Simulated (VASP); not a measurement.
Wanted: the native input for a VASP 6.6.1 run.

| Property | Result |
| --- | --- |
| Task | band structure |
| Functional | r2SCAN0 |
| Potentials or basis | VASP PAW PBE potentials, release 64 (Rh_pv, Li_sv) |
| Cutoff | 520 eV |
| k mesh | 6 × 6 × 3 |
| Occupations | fermi-dirac, width 0.05 eV |
| Spin | no spin polarisation |
| Grid for exact exchange (PRECFOCK) | Fast |
| Exchange at q = 0 | truncated |
| Further INCAR settings | ALGO = Normal; EDIFF = 1e-07; NBANDS = 16 |

Crystal: LiRh.

```
CELL_PARAMETERS angstrom
2.65230 0.00000 0.00000
-1.32615 2.29696 0.00000
0.00000 0.00000 4.32660
ATOMIC_POSITIONS crystal
Rh 0.66667 0.33333 0.00000
Li 0.00000 0.00000 0.50000
```

The cell comes from a database or a generator and needn't be the stable form of this composition.

One way to write it, as run:

POSCAR

```
LiRh
1.0
    2.6523004602      0.0000000000      0.0000000000
   -1.3261502301      2.2969595770      0.0000000000
    0.0000000000      0.0000000000      4.3266044100
Rh Li
1 1
Direct
    0.6666666667      0.3333333333      0.0000000000
    0.0000000000      0.0000000000      0.5000000000
```

INCAR.step1

```
SYSTEM = LiRh
ALGO = Normal ; EDIFF = 1E-5
ENCUT = 520 ; GGA = PE
ISIF = 2 ; ISMEAR = -1
LASPH = .True. ; LCHARG = .False.
LMAXMIX = 4 ; LREAL = .False.
LWAVE = .True. ; NBANDS = 16
NELM = 80 ; PREC = Accurate
SIGMA = 0.05
```

INCAR.step2

```
SYSTEM = LiRh
AEXX = 0.25 ; ALGO = Normal
EDIFF = 1E-7 ; ENCUT = 520
HFRCUT = -1 ; ISIF = 2
ISMEAR = -1 ; ISTART = 1
LASPH = .True. ; LCHARG = .False.
LHFCALC = .True. ; LMAXMIX = 4
LMIXTAU = .True. ; LREAL = .False.
LWAVE = .False. ; METAGGA = R2SCAN
NBANDS = 16 ; NELM = 80
PREC = Accurate ; PRECFOCK = Fast
SIGMA = 0.05
```

KPOINTS

```
k-points
0
Gamma
  6 6 3
  0 0 0
```

KPOINTS_OPT

```
path GMKGALHA,LM,KH
8
line-mode
reciprocal
 0.0000000000  0.0000000000  0.0000000000  G
 0.5000000000  0.0000000000  0.0000000000  M

 0.5000000000  0.0000000000  0.0000000000  M
 0.3333333333  0.3333333333  0.0000000000  K

 0.3333333333  0.3333333333  0.0000000000  K
 0.0000000000  0.0000000000  0.0000000000  G

 0.0000000000  0.0000000000  0.0000000000  G
 0.0000000000  0.0000000000  0.5000000000  A

 0.0000000000  0.0000000000  0.5000000000  A
 0.5000000000  0.0000000000  0.5000000000  L

 0.5000000000  0.0000000000  0.5000000000  L
 0.3333333333  0.3333333333  0.5000000000  H

 0.3333333333  0.3333333333  0.5000000000  H
 0.0000000000  0.0000000000  0.5000000000  A

 0.5000000000  0.0000000000  0.5000000000  L
 0.5000000000  0.0000000000  0.0000000000  M

 0.3333333333  0.3333333333  0.0000000000  K
 0.3333333333  0.3333333333  0.5000000000  H
```

Potentials or basis: VASP PAW PBE potentials, release 64 (Rh_pv, Li_sv).

Command:

```console
$ cat potpaw_PBE.64/Rh_pv/POTCAR potpaw_PBE.64/Li_sv/POTCAR > POTCAR
$ cp INCAR.step1 INCAR
$ mpirun -np 1 vasp_std > vasp.out
$ cp INCAR.step2 INCAR
$ mpirun -np 1 vasp_std > vasp.out
```

Results of the run:

```json
{
 "Band gap along the path": "none (metal or under the smearing width)"
}
```

Caveat: the k mesh is coarse (spacing up to 0.48 Å⁻¹), so the values aren't converged, least of all with exact exchange.

Wall time 22 min on 1 thread of Intel(R) Xeon(R) Platinum 8559C (Emerald Rapids), on a shared host, peak memory 0.17 GiB.
